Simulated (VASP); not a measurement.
# HfSc (P-6m2) in VASP: notebook

HfSc is run at these levels: PBEsol; tasks: single point.

Everything below comes from runs of VASP 6.6.1. Logs are shortened: lines on timing, memory, paths and dates and some standing lists are left out, and cuts for length are marked.

## 1. The cell of the first run

Symmetry: P-6m2, No. 187, hexagonal system. Conventional cell: a = 3.184 Å, b = 3.184 Å, c = 5.008 Å, α = 90.00°, β = 90.00°, γ = 120.00°. Hf (site symmetry -6m2) has 6 Sc at 3.11 Å and 6 Hf at 3.18 Å within 4.1 Å. Within 4.1 Å of Sc (site symmetry -6m2) lie 6 Hf at 3.11 Å and 6 Sc at 3.18 Å.

## 2. Single point, PBEsol

INCAR reads:

```
SYSTEM = HfSc
PREC = Accurate ; ENCUT = 520
EDIFF = 1E-7 ; ISMEAR = 0
SIGMA = 0.1 ; LREAL = .False.
LASPH = .True. ; NELM = 80
ALGO = Normal ; ISIF = 2
LWAVE = .False. ; LCHARG = .False.
GGA = PS ; NBANDS = 18
```

KPOINTS reads:

```
regular mesh
0
Gamma
  15 15 8
  0 0 0
```

POSCAR reads:

```
HfSc
1.0
    3.1843812063      0.0000000000      0.0000000000
   -1.5921906032      2.7577550200      0.0000000000
    0.0000000000      0.0000000000      5.0081272760
Hf Sc
1 1
Direct
    0.6666666667      0.3333333333      0.5000000000
    0.3333333333      0.6666666667      0.0000000000
```

Potentials or basis: VASP PAW PBE potentials, release 64 (Hf_pv, Sc_sv).

Run with:

```sh
cat potpaw_PBE.64/Hf_pv/POTCAR potpaw_PBE.64/Sc_sv/POTCAR > POTCAR
mpirun -np 1 vasp_std > vasp.out
```

OUTCAR:

```text
SYSTEM = HfSc
   PREC = Accurate
   ENCUT = 520
   EDIFF = 1E-7
   ISMEAR = 0
   LREAL = .False.
   LASPH = .True.
   NELM = 80
   ISIF = 2
   GGA = PS

 ion  position               nearest neighbor table
   1  0.667  0.333  0.500-   2 3.11   2 3.11   2 3.11   2 3.11   2 3.11   2 3.11
   2  0.333  0.667  0.000-   1 3.11   1 3.11   1 3.11   1 3.11   1 3.11   1 3.11

  LATTYP: Found a hexagonal cell.
 ALAT       =     3.1843812063
 C/A-ratio  =     1.5727160009

  Lattice vectors:

 A1 = (   3.1843812063,   0.0000000000,   0.0000000000)
 A2 = (  -1.5921906032,   2.7577550200,   0.0000000000)
 A3 = (   0.0000000000,   0.0000000000,   5.0081272760)

Analysis of symmetry for initial positions (statically):
=====================================================================
 Subroutine PRICEL returns:
 Original cell was already a primitive cell.

 Routine SETGRP: Setting up the symmetry group for a
 hexagonal supercell.

 Subroutine GETGRP returns: Found 12 space group operations
 (whereof 12 operations were pure point group operations)
 out of a pool of 24 trial point group operations.

The static configuration has the point symmetry D_3h.

Analysis of symmetry for dynamics (positions and initial velocities):
=====================================================================
 Subroutine PRICEL returns:
 Original cell was already a primitive cell.

 Routine SETGRP: Setting up the symmetry group for a
 hexagonal supercell.

 Subroutine GETGRP returns: Found 12 space group operations
 (whereof 12 operations were pure point group operations)
 out of a pool of 24 trial point group operations.

The dynamic configuration has the point symmetry D_3h.

 Subroutine INISYM returns: Found 12 space group operations
 (whereof 12 operations are pure point group operations),
 and found     1 'primitive' translations

----------------------------------------------------------------------------------------

                                     Primitive cell

  volume of cell :      43.9801

  direct lattice vectors                    reciprocal lattice vectors
     3.184381206  0.000000000  0.000000000     0.314032754  0.181306895  0.000000000
    -1.592190603  2.757755020  0.000000000     0.000000000  0.362613790  0.000000000
     0.000000000  0.000000000  5.008127276     0.000000000  0.000000000  0.199675437

  length of vectors
     3.184381206  3.184381206  5.008127276     0.362613790  0.362613790  0.199675437

  position of ions in fractional coordinates (direct lattice)
     0.666666667  0.333333333  0.500000000
[... 73 lines left out ...]
   LNONCOLLINEAR =      F non collinear calculations
   LSORBIT =      F    spin-orbit coupling
   LASPH  =      T    aspherical Exc in radial PAW
   ENCUT  =  520.0 eV  38.22 Ry    6.18 a.u.   5.92  5.92  9.31*2*pi/ulx,y,z
   NELM   =     80;   NELMIN=  2; NELMDL= -5     # of ELM steps
   EDIFF  = 0.1E-06   stopping-criterion for ELM
   LREAL  =      F    real-space projection
   EDIFFG = 0.1E-05   stopping-criterion for IOM
   NSW    =      0    number of steps for IOM
   IBRION =     -1    ionic relax: 0-MD 1-quasi-New 2-CG
   NFREE  =      0    steps in history (QN), initial steepest desc. (CG)
   ISIF   =      2    stress and relaxation
   ISYM   =      2    0-nonsym 1-usesym 2-fastsym
   POTIM  = 0.5000    time-step for ionic-motion
   TEBEG  =    0.0;   TEEND  =   0.0 temperature during run
   PSTRESS=    0.0 pullay stress
   NELECT =      21.0000    total number of electrons
   NUPDOWN=      -1.0000    fix difference up-down
   EMIN   =  10.00;   EMAX   =-10.00  energy-range for DOS
   EFERMI =   0.00;   METHOD = LEGACY
   ISMEAR =     0;   SIGMA  =   0.10  broadening in eV -4-tet -1-fermi 0-gaus
   EFERMI_NEDOS =   21; number of points for ismear=-14 and -15
   IALGO  =     38    algorithm
   IMIX   =      4    mixing-type and parameters
     AMIX     =   0.40;   BMIX     =  1.00
     AMIX_MAG =   1.60;   BMIX_MAG =  1.00
  volume/ion in A,a.u.               =      21.99       148.40
  Fermi-wavevector in a.u.,A,eV,Ry     =   1.279566  2.418028 22.276658  1.637288
  Thomas-Fermi vector in A             =   2.412044
   LORBIT       =      0    0 simple, 1 ext, 2 COOP (PROOUT), +10 PAW based schemes
   GGA     = PS    functional components
   LHFCALC =     F    Hartree Fock is set to
   AEXX    =    0.0000 exact exchange contribution
   IVDW    =     0    specifies the selected vdW correction
   LEPSILON=     F    determine dielectric tensor
   LRPA    =     F    only Hartree local field effects (RPA)
 non-spin polarized calculation
 Gauss-broadening in eV      SIGMA  =   0.10
  energy-cutoff  :      520.00
  volume of cell :       43.98
 maximum number of plane-waves:      1202
 NGX is ok and might be reduce to    24
   NGX = 11   NGY = 11   NGZ = 19

 number of electron      20.9999998 magnetization

 Free energy of the ion-electron system (eV)
  ---------------------------------------------------
  ext. energy  EPLUGINS =         0.00000000
  ---------------------------------------------------
  free energy    TOTEN  =       -17.07809121 eV

  energy without entropy =      -17.06245760  energy(sigma->0) =      -17.07027441

 E-fermi :   4.4372     XC(G=0): -10.9797

 val. band max:        4.4370657638   @ k =   0.3333   0.0000   0.2500
 cond. band min:       4.4377675032   @ k =   0.4000   0.0667   0.5000
 fundamental gap:      0.0007017394
 Fermi energy:         4.4371963395

 k-point     1 :       0.0000    0.0000    0.0000
  band No.  band energies     occupation
      1     -44.3548      2.00000
      2     -26.0142      2.00000
      3     -25.5555      2.00000
      4     -25.5555      2.00000
      5     -23.0694      2.00000
      6     -22.8893      2.00000
[... 481 lines left out ...]
      5     -23.2423      2.00000
      6     -23.0685      2.00000
[... 10 lines left out ...]
     17       9.5641      0.00000
     18      10.9058      0.00000

 [... further k-points ...]
[... 5 lines left out ...]
  --------------------------------------------------------------------------------------
  -------------------------------------------------------------------------------------
  Total        0.2482855      0.2482855      0.2531410     -0.0000000      0.0000000      0.0000000
  in kB        9.0449419      9.0449419      9.2218278     -0.0000000      0.0000000      0.0000000
  external PRESSURE =       9.1039038 kB  Pullay stress =       0.0000000 kB

 VOLUME and BASIS-vectors are now :
 -----------------------------------------------------------------------------
  energy-cutoff  :      520.00
  volume of cell :       43.98
      direct lattice vectors                 reciprocal lattice vectors
     3.184381206  0.000000000  0.000000000     0.314032754  0.181306895  0.000000000
    -1.592190603  2.757755020  0.000000000     0.000000000  0.362613790  0.000000000
     0.000000000  0.000000000  5.008127276     0.000000000  0.000000000  0.199675437

 POSITION                                       TOTAL-FORCE (eV/Angst)
 -----------------------------------------------------------------------------------
      1.59219      0.91925      2.50406        -0.000000     -0.000000      0.000000
     -0.00000      1.83850      0.00000         0.000000      0.000000      0.000000
 -----------------------------------------------------------------------------------
    total drift:                                0.000000     -0.000000     -0.000000

  FREE ENERGIE OF THE ION-ELECTRON SYSTEM (eV)
  ---------------------------------------------------
  free  energy   TOTEN  =       -17.0780912146 eV

  energy  without entropy=      -17.0624575967  energy(sigma->0) =      -17.07027441
```

Run time: 2.5 min. Hardware: 1 thread of Intel Xeon 8259CL, shared host; peak memory 0.25 GiB.

Results:

| Property | Result |
| --- | --- |
| Free energy | -17.0781 eV |
| Pressure | 0.9 GPa |
| Band gap on the k mesh | zero (an odd number of electrons rules out a gap without spin polarisation) |

Caveat: the PAW data sets were made with another functional, which shifts forces and pressure a little; spin-orbit coupling is left out, which moves the levels of the heavy elements.

## 3. Single point, PBEsol

This run uses another cell than the first one, of 13.49 Å³/atom.

INCAR reads:

```
PREC     = Accurate       # precision mode
ENCUT    = 520            # plane-wave cutoff, eV
EDIFF    = 1E-7           # SCF threshold, eV
ISMEAR   = 0              # smearing method
SIGMA    = 0.1            # smearing width, eV
LREAL    = F              # projectors in reciprocal space
LASPH    = T              # aspherical terms in the spheres
NELM     = 100            # most SCF steps
ALGO     = Normal         # electronic algorithm
ISIF     = 2              # what is computed and relaxed
LWAVE    = F              # write WAVECAR
LCHARG   = F              # write CHGCAR
GGA      = PS             # functional
NBANDS   = 18             # bands
```

KPOINTS reads:

```
Automatic mesh
0
Gamma
  18 18 10
```

POSCAR reads:

```
HfSc
1.0
    2.6649270971      0.0000000000      0.0000000000
   -1.3324635485      2.3078945653      0.0000000000
    0.0000000000      0.0000000000      4.3881740796
Hf Sc
1 1
Direct
    0.6666666667      0.3333333333      0.5000000000
    0.3333333333      0.6666666667      0.0000000000
```

Potentials or basis: VASP PAW PBE potentials, release 64 (Hf_pv, Sc_sv).

Run with:

```sh
cat potpaw_PBE.64/Hf_pv/POTCAR potpaw_PBE.64/Sc_sv/POTCAR > POTCAR
mpirun -np 1 vasp_std > vasp.out
```

It took 2.7 min on 1 thread of Intel Xeon 8259CL, shared host; peak memory 0.24 GiB.

The run converged. Its results:

```
Free energy            : -13.5851 eV
Pressure               : 90.0 GPa
Band gap on the k mesh : zero (an odd number of electrons rules out a gap without spin polarisation)
```

Levels at points of the mesh, in eV from the Fermi level:
```csv
k point,band 7,band 8,band 9,band 10,band 11,band 12,band 13,band 14,band 15,band 16
"(0.00, 0.00, 0.00)",-25.65,-7.05,-3.81,1.67,1.76,1.76,2.94,2.94,3.42,4.16
"(0.50, 0.00, 0.00)",-26.06,-4.39,-3.25,-2.38,1.55,1.58,1.91,3.01,7.30,8.81
"(0.00, 0.00, 0.50)",-25.67,-5.55,-3.03,0.19,1.10,1.49,1.49,2.05,2.05,6.09
"(0.50, 0.00, 0.50)",-26.10,-4.45,-3.95,-1.64,-0.89,3.93,3.99,4.53,4.68,7.36
```

Caveat: the cell stands under pressure; the PAW data sets were made with another functional, which shifts forces and pressure a little; spin-orbit coupling is left out, which moves the levels of the heavy elements.
